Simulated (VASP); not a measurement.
# MgV2O6 (C2/m) in VASP: further runs

MgV2O6 is run at these levels: PBEsol; tasks: single point.

Program: VASP 6.6.1. These are calculated values, not measurements. Logs are shortened: lines on timing, memory, paths and dates and some standing lists are left out, and cuts for length are marked.

## Step 1: The cell of the first run

The structure is monoclinic, space group C2/m (No. 12). Conventional cell: a = 9.198 Å, b = 3.462 Å, c = 6.609 Å, α = 90.00°, β = 113.84°, γ = 90.00°. Within 2.7 Å of Mg (site symmetry 2/m) lie 6 O at 2.02 to 2.17 Å. V (site symmetry m) has 5 O at 1.67 to 2.12 Å within 2.2 Å. O (site symmetry m) has 1 V at 1.67 Å and 1 Mg at 2.02 Å within 2.2 Å. O (site symmetry m) has 3 V at 1.83 to 2.12 Å and 2 O at 2.37 Å within 2.4 Å. Within 2.2 Å of O (site symmetry m) lie 1 V at 1.67 Å and 2 Mg at 2.17 Å.

## Step 2: Single point, PBEsol (10.69 Å³/atom)

INCAR

```
SYSTEM = MgV2O6
PREC = Accurate
ENCUT = 520
EDIFF = 1E-7
ISMEAR = 0
SIGMA = 0.02
LREAL = .FALSE.
LASPH = .TRUE.
NELM = 100
ALGO = Normal
ISIF = 2
LWAVE = .FALSE.
LCHARG = .FALSE.
GGA = PS
NBANDS = 42
```

KPOINTS

```
Automatic mesh
0
G
  8 8 4
  0 0 0
```

POSCAR

```
MgV2O6
1.0
    4.5984793091     -1.7307634215     -0.0736490232
    4.5984793091      1.7307634215     -0.0736490232
   -2.5738283251      0.0000000000      6.0877632461
Mg V O
1 2 6
Direct
    0.0000000000      0.0000000000      0.0000000000
    0.8139889111      0.8139889111      0.3520353523
    0.1860110889      0.1860110889      0.6479646477
    0.9721332859      0.9721332859      0.2875192817
    0.0278667141      0.0278667141      0.7124807183
    0.6899458798      0.6899458798      0.5612543056
    0.3100541202      0.3100541202      0.4387456944
    0.6552877103      0.6552877103      0.1108997021
    0.3447122897      0.3447122897      0.8891002979
```

Potentials or basis: VASP PAW PBE potentials, release 64 (Mg, V_sv, O).

Command:

```sh
cat potpaw_PBE.64/Mg/POTCAR potpaw_PBE.64/V_sv/POTCAR potpaw_PBE.64/O/POTCAR > POTCAR
mpirun -np 1 vasp_std > vasp.out
```

OUTCAR:

```text
SYSTEM = MgV2O6
   PREC = Accurate
   ENCUT = 520
   EDIFF = 1E-7
   ISMEAR = 0
   LREAL = .FALSE.
   LASPH = .TRUE.
   NELM = 100
   ISIF = 2
   GGA = PS

 ion  position               nearest neighbor table
   1  0.000  0.000  0.000-   4 2.02   5 2.02   8 2.17   8 2.17   9 2.17   9 2.17
   2  0.814  0.814  0.352-   8 1.67   4 1.67   7 1.83   7 1.83   6 2.12   5 2.40
   3  0.186  0.186  0.648-   9 1.67   5 1.67   6 1.83   6 1.83   7 2.12   4 2.40
   4  0.972  0.972  0.288-   2 1.67   1 2.02   3 2.40
   5  0.028  0.028  0.712-   3 1.67   1 2.02   2 2.40
   6  0.690  0.690  0.561-   3 1.83   3 1.83   2 2.12
   7  0.310  0.310  0.439-   2 1.83   2 1.83   3 2.12
   8  0.655  0.655  0.111-   2 1.67   1 2.17   1 2.17
   9  0.345  0.345  0.889-   3 1.67   1 2.17   1 2.17

  LATTYP: Found a base centered monoclinic cell.
 ALAT       =     9.1981381018
 B/A-ratio  =     0.3763290793
 C/A-ratio  =     0.7185690358
 COS(beta)  =    -0.4041135067

  Lattice vectors:

 A1 = (   4.5984793091,  -1.7307634215,  -0.0736490232)
 A2 = (   4.5984793091,   1.7307634215,  -0.0736490232)
 A3 = (  -2.5738283251,   0.0000000000,   6.0877632461)

Analysis of symmetry for initial positions (statically):
=====================================================================
 Subroutine PRICEL returns:
 Original cell was already a primitive cell.

 Routine SETGRP: Setting up the symmetry group for a
 base centered monoclinic supercell.

 Subroutine GETGRP returns: Found  4 space group operations
 (whereof  4 operations were pure point group operations)
 out of a pool of  4 trial point group operations.

The static configuration has the point symmetry C_2h.

Analysis of symmetry for dynamics (positions and initial velocities):
=====================================================================
 Subroutine PRICEL returns:
 Original cell was already a primitive cell.

 Routine SETGRP: Setting up the symmetry group for a
 base centered monoclinic supercell.

 Subroutine GETGRP returns: Found  4 space group operations
 (whereof  4 operations were pure point group operations)
 out of a pool of  4 trial point group operations.

The dynamic configuration has the point symmetry C_2h.

 Subroutine INISYM returns: Found  4 space group operations
 (whereof  4 operations are pure point group operations),
 and found     1 'primitive' translations

----------------------------------------------------------------------------------------

                                     Primitive cell

  volume of cell :      96.2474

  direct lattice vectors                    reciprocal lattice vectors
     4.598479309 -1.730763422 -0.073649023     0.109472875 -0.288889859  0.046283729
     4.598479309  1.730763422 -0.073649023     0.109472875  0.288889859  0.046283729
    -2.573828325  0.000000000  6.087763246     0.002648779  0.000000000  0.165383814

  length of vectors
     4.913957484  4.913957484  6.609497227     0.312384130  0.312384130  0.165405024

  position of ions in fractional coordinates (direct lattice)
     0.000000000  0.000000000  0.000000000
     0.813988911  0.813988911  0.352035352
     0.186011089  0.186011089  0.647964648
     0.972133286  0.972133286  0.287519282
     0.027866714  0.027866714  0.712480718
     0.689945880  0.689945880  0.561254306
     0.310054120  0.310054120  0.438745694
     0.655287710  0.655287710  0.110899702
     0.344712290  0.344712290  0.889100298

  ion indices of the primitive-cell ions
   primitive index   ion index
                 1           1
                 2           2
                 3           3
                 4           4
                 5           5
                 6           6
                 7           7
                 8           8
                 9           9

----------------------------------------------------------------------------------------

 KPOINTS: Automatic mesh

Automatic generation of k-mesh.
 Grid dimensions read from file:
 generate k-points for:    8    8    4

 Generating k-lattice:

  Cartesian coordinates                     Fractional coordinates (reciprocal lattice)
     0.013684109 -0.036111232  0.005785466     0.125000000  0.000000000  0.000000000
     0.013684109  0.036111232  0.005785466     0.000000000  0.125000000  0.000000000
     0.000662195  0.000000000  0.041345953     0.000000000  0.000000000  0.250000000

  Length of vectors
     0.039048016  0.039048016  0.041351256

  Shift w.r.t. Gamma in fractional coordinates (k-lattice)
     0.000000000  0.000000000  0.000000000

 Subroutine IBZKPT returns following result:
 ===========================================

 Found     78 irreducible k-points:

 Following reciprocal coordinates:
            Coordinates               Weight
  0.000000  0.000000  0.000000      1.000000
  0.125000  0.000000  0.000000      4.000000
  0.250000  0.000000  0.000000      4.000000
  0.375000  0.000000 -0.000000      4.000000
  0.500000  0.000000  0.000000      2.000000
  0.125000  0.125000  0.000000      2.000000
[... 16 lines left out ...]
  0.125000  0.000000  0.250000      4.000000
  0.250000 -0.000000  0.250000      4.000000
 [... further k-points ...]
   k-points           NKPTS =     78   k-points in BZ     NKDIM =     78   number of bands    NBANDS=     42
   number of dos      NEDOS =    301   number of ions     NIONS =      9
   total plane-waves  NPLWV =  80000
   dimension x,y,z NGX =    40 NGY =   40 NGZ =   50
   dimension x,y,z NGXF=    80 NGYF=   80 NGZF=  100
   ions per type =               1   2   6
   NGX,Y,Z   is equivalent  to a cutoff of  13.53, 13.53, 12.58 a.u.
   NGXF,Y,Z  is equivalent  to a cutoff of  27.07, 27.07, 25.15 a.u.
 SYSTEM =  MgV2O6
   PREC   = accura    normal or accurate (medium, high low for compatibility)
   ISTART =      0    job   : 0-new  1-cont  2-samecut
   ICHARG =      2    charge: 1-file 2-atom 10-const
   ISPIN  =      1    spin polarized calculation?
   LNONCOLLINEAR =      F non collinear calculations
   LSORBIT =      F    spin-orbit coupling
   LASPH  =      T    aspherical Exc in radial PAW
   ENCUT  =  520.0 eV  38.22 Ry    6.18 a.u.   9.14  9.14 12.29*2*pi/ulx,y,z
   NELM   =    100;   NELMIN=  2; NELMDL= -5     # of ELM steps
   EDIFF  = 0.1E-06   stopping-criterion for ELM
   LREAL  =      F    real-space projection
   EDIFFG = 0.1E-05   stopping-criterion for IOM
   NSW    =      0    number of steps for IOM
   IBRION =     -1    ionic relax: 0-MD 1-quasi-New 2-CG
   NFREE  =      0    steps in history (QN), initial steepest desc. (CG)
   ISIF   =      2    stress and relaxation
   ISYM   =      2    0-nonsym 1-usesym 2-fastsym
   POTIM  = 0.5000    time-step for ionic-motion
   TEBEG  =    0.0;   TEEND  =   0.0 temperature during run
   PSTRESS=    0.0 pullay stress
   NELECT =      64.0000    total number of electrons
   NUPDOWN=      -1.0000    fix difference up-down
   EMIN   =  10.00;   EMAX   =-10.00  energy-range for DOS
   EFERMI =   0.00;   METHOD = LEGACY
   ISMEAR =     0;   SIGMA  =   0.02  broadening in eV -4-tet -1-fermi 0-gaus
   EFERMI_NEDOS =   21; number of points for ismear=-14 and -15
   IALGO  =     38    algorithm
   IMIX   =      4    mixing-type and parameters
     AMIX     =   0.40;   BMIX     =  1.00
     AMIX_MAG =   1.60;   BMIX_MAG =  1.00
  volume/ion in A,a.u.               =      10.69        72.17
  Fermi-wavevector in a.u.,A,eV,Ry     =   1.428911  2.700250 27.780193  2.041787
  Thomas-Fermi vector in A             =   2.548922
   LORBIT       =      0    0 simple, 1 ext, 2 COOP (PROOUT), +10 PAW based schemes
   GGA     = PS    functional components
   LHFCALC =     F    Hartree Fock is set to
   AEXX    =    0.0000 exact exchange contribution
   IVDW    =     0    specifies the selected vdW correction
   LEPSILON=     F    determine dielectric tensor
   LRPA    =     F    only Hartree local field effects (RPA)
 non-spin polarized calculation
 Gauss-broadening in eV      SIGMA  =   0.02
  energy-cutoff  :      520.00
  volume of cell :       96.25
 maximum number of plane-waves:      2617
 NGX is ok and might be reduce to    40
   NGX = 19   NGY = 19   NGZ = 25

 number of electron      64.0000000 magnetization

 Free energy of the ion-electron system (eV)
  ---------------------------------------------------
  ext. energy  EPLUGINS =         0.00000000
  ---------------------------------------------------
  free energy    TOTEN  =       -74.54483557 eV

  energy without entropy =      -74.54483557  energy(sigma->0) =      -74.54483557

 E-fermi :   2.6078     XC(G=0): -11.0580

 val. band max:        2.5212877323   @ k =   0.5000  -0.0000   0.5000
 cond. band min:       5.0860973885   @ k =   0.5000   0.1250   0.5000
 fundamental gap:      2.5648096563
 Fermi energy:         2.6077598328

 k-point     1 :       0.0000    0.0000    0.0000
  band No.  band energies     occupation
      1     -61.2813      2.00000
      2     -61.2680      2.00000
      3     -35.3976      2.00000
      4     -35.3550      2.00000
      5     -35.3413      2.00000
      6     -35.2566      2.00000
[... 34 lines left out ...]
     41       8.5063      0.00000
     42       8.9054      0.00000

 k-point     2 :       0.1250    0.0000    0.0000
  band No.  band energies     occupation
      1     -61.2803      2.00000
      2     -61.2679      2.00000
      3     -35.3976      2.00000
      4     -35.3540      2.00000
      5     -35.3406      2.00000
      6     -35.2692      2.00000
[... 34 lines left out ...]
     41       8.5155      0.00000
     42       9.0671      0.00000

 k-point     3 :       0.2500    0.0000    0.0000
  band No.  band energies     occupation
      1     -61.2778      2.00000
      2     -61.2680      2.00000
      3     -35.3975      2.00000
      4     -35.3517      2.00000
      5     -35.3411      2.00000
      6     -35.3003      2.00000
[... 34 lines left out ...]
     41       8.5412      0.00000
     42       9.2121      0.00000

 k-point     4 :       0.3750    0.0000   -0.0000
  band No.  band energies     occupation
      1     -61.2747      2.00000
      2     -61.2685      2.00000
      3     -35.3974      2.00000
      4     -35.3519      2.00000
      5     -35.3446      2.00000
      6     -35.3320      2.00000
[... 844 lines left out ...]
     41       8.4253      0.00000
     42       8.9410      0.00000

 k-point    23 :       0.1250    0.0000    0.2500
  band No.  band energies     occupation
      1     -61.2803      2.00000
      2     -61.2679      2.00000
      3     -35.3974      2.00000
      4     -35.3543      2.00000
      5     -35.3403      2.00000
      6     -35.2693      2.00000
[... 34 lines left out ...]
     41       8.5373      0.00000
     42       9.0800      0.00000

 k-point    24 :       0.2500   -0.0000    0.2500
  band No.  band energies     occupation
      1     -61.2777      2.00000
      2     -61.2680      2.00000
      3     -35.3974      2.00000
      4     -35.3520      2.00000
      5     -35.3410      2.00000
      6     -35.3003      2.00000
[... 34 lines left out ...]
     41       8.6345      0.00000
     42       9.2149      0.00000

 [... further k-points ...]

------------------------ aborting loop because EDIFF is reached ----------------------------------------

  FORCE on cell =-STRESS in cart. coord.  units (eV):
  Direction    XX          YY          ZZ          XY          YZ          ZX
  --------------------------------------------------------------------------------------
  -------------------------------------------------------------------------------------
  Total        2.0366221      1.5858381      1.7703539      0.0000000      0.0000000      0.0935989
  in kB       33.9025288     26.3985763     29.4701083      0.0000000      0.0000000      1.5580892
  external PRESSURE =      29.9237378 kB  Pullay stress =       0.0000000 kB

 VOLUME and BASIS-vectors are now :
 -----------------------------------------------------------------------------
  energy-cutoff  :      520.00
  volume of cell :       96.25
      direct lattice vectors                 reciprocal lattice vectors
     4.598479309 -1.730763422 -0.073649023     0.109472875 -0.288889859  0.046283729
     4.598479309  1.730763422 -0.073649023     0.109472875  0.288889859  0.046283729
    -2.573828325  0.000000000  6.087763246     0.002648779  0.000000000  0.165383814

 POSITION                                       TOTAL-FORCE (eV/Angst)
 -----------------------------------------------------------------------------------
      0.00000      0.00000      0.00000         0.000000      0.000000      0.000000
      6.58014      0.00000      2.02321        -0.055437      0.000000      0.197932
      0.04299      0.00000      3.91726         0.055437      0.000000     -0.197932
      8.20064      0.00000      1.60716         0.196804      0.000000     -0.075138
     -1.57751      0.00000      4.33331        -0.196804      0.000000      0.075138
      4.90083      0.00000      3.31516         0.002639      0.000000     -0.020045
      1.72230      0.00000      2.62531        -0.002639      0.000000      0.020045
      5.74122      0.00000      0.57861        -0.117349      0.000000     -0.184757
      0.88191      0.00000      5.36186         0.117349      0.000000      0.184757
 -----------------------------------------------------------------------------------
    total drift:                               -0.000000     -0.000000      0.000000

  FREE ENERGIE OF THE ION-ELECTRON SYSTEM (eV)
  ---------------------------------------------------
  free  energy   TOTEN  =       -74.5448355675 eV

  energy  without entropy=      -74.5448355675  energy(sigma->0) =      -74.54483557
```

Run time: 14 min. Hardware: 1 thread of Intel Xeon 8259CL, shared host; peak memory 0.45 GiB.

What came out:

```yaml
Free_energy: -74.5448 eV
Pressure: 3.0 GPa
Largest_force: 0.219 eV/Å
Band_gap_on_the_k_mesh: 2.56 eV (least direct gap 2.58 eV)
```

Forces in eV/Å, atoms in the order of the input:
```
Mg   0.000  0.000  0.000
V   -0.055  0.000  0.198
V    0.055  0.000 -0.198
O    0.197  0.000 -0.075
O   -0.197  0.000  0.075
O    0.003  0.000 -0.020
O   -0.003  0.000  0.020
O   -0.117  0.000 -0.185
O    0.117  0.000  0.185
```

Caveat: the PAW data sets were made with another functional, which shifts forces and pressure a little. A k mesh can miss the band edges.

(Part 1 of 2 ends here.)
